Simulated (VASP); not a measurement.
## AlN: pressure against volume, fitted and tested on a withheld row

The database entry behind the starting cell differs from later determinations by our own check (inner coordinate u about 0.002 short), so it need not match the best structure at ambient conditions.

System: AlN, 2 Al and 2 N in the cell, space group P6_3mc. From the study “AlN: structure and properties in VASP”.

Method: r2SCAN; plane waves and PAW (Al, N) (VASP 6.6.1). Settings shared by all rows: PAW datasets (Al, N), PAW release PBE 64, 8×8×5 k-mesh, ENCUT 520 eV, ISMEAR 0, SIGMA 0.05 eV. Semilocal functionals usually underestimate gaps. No search among competing phases was made, and a listed structure need not be the one stable at ambient conditions. All values are for a static lattice at zero temperature.

Each row is one run; the cell is scaled evenly and the fractional positions agree within 0.0002.

The table, with one value held back:

```
volume (Å³/atom)  pressure (GPa)
          9.7624           14.84
          9.9702            9.40
          10.178            4.42
          10.386               ?
          10.593           -4.13
          10.801           -7.74
          11.009          -11.08
```

**Question.** Fit the rows given and predict the pressure at volume = 10.386 Å³/atom.

**Law.** The bulk modulus is B = −dP/d ln V, and it changes with volume, so the pressure is fitted as a parabola in u = ln(V/10.386). In symbols, P = c0 + c1 u + c2 u², with pressure in GPa.

**Fit.** Least squares on 6 rows gives c0 = -0.066492, c1 = -213.879 and c2 = 432.73.

```
volume (Å³/atom)          u  computed      fit  computed − fit
          9.7624   -0.06192     14.84   14.836           0.004
          9.9702  -0.040858      9.40    9.395           0.005
          10.178   -0.02023      4.42    4.437          -0.017
          10.593   0.019735     -4.13   -4.119          -0.011
          10.801    0.03918     -7.74   -7.782           0.042
          11.009   0.058254    -11.08  -11.057          -0.023
```

At V = 10.386, where u = 0, the slope gives B = −dP/d ln V = 214 GPa. The fit crosses zero pressure at u = -3.1e-4, V = 10.38 Å³/atom.

Shape and fractional positions are held, so this modulus can lie above that of a cell free to relax.

**Prediction.** At volume = 10.386 Å³/atom, u = 0, so the law predicts -0.066 GPa. The computed value is -0.07 GPa, within one unit of its last digit of the prediction. The row lies between fitted rows, so this is an interpolation. The miss is of the size of the rounding of the printed values.

Wall times in the study that this comes from, which may hold more runs than are used here (VASP, SCF, r2SCAN, AlN, 4 atoms, k-mesh 8×8×5, cutoff 520 eV): 7 runs, 7.4 to 14 s each, on 4 MPI ranks of Intel Xeon 6975P-C (Granite Rapids), shared host.

[Lines on the potential files, build, host, timing and source positions are cut from VASP's logs without a mark.]

[Logs are printed without paths, hosts, clocks, repeated set-up lines and the standing remarks that a program may print on its own settings, such as how far it seeks lower states.]

[Hosts, paths, dates, database ids (printed as entryN), source tags and the programs' standing remarks are cut or masked in the printed files.]

[A measured line is paired with the nearest computed mode of its activity, which favours agreement.]

[In band tables of VASP the shares of atoms and orbitals are scaled to a sum of 1 inside the atoms' spheres.]
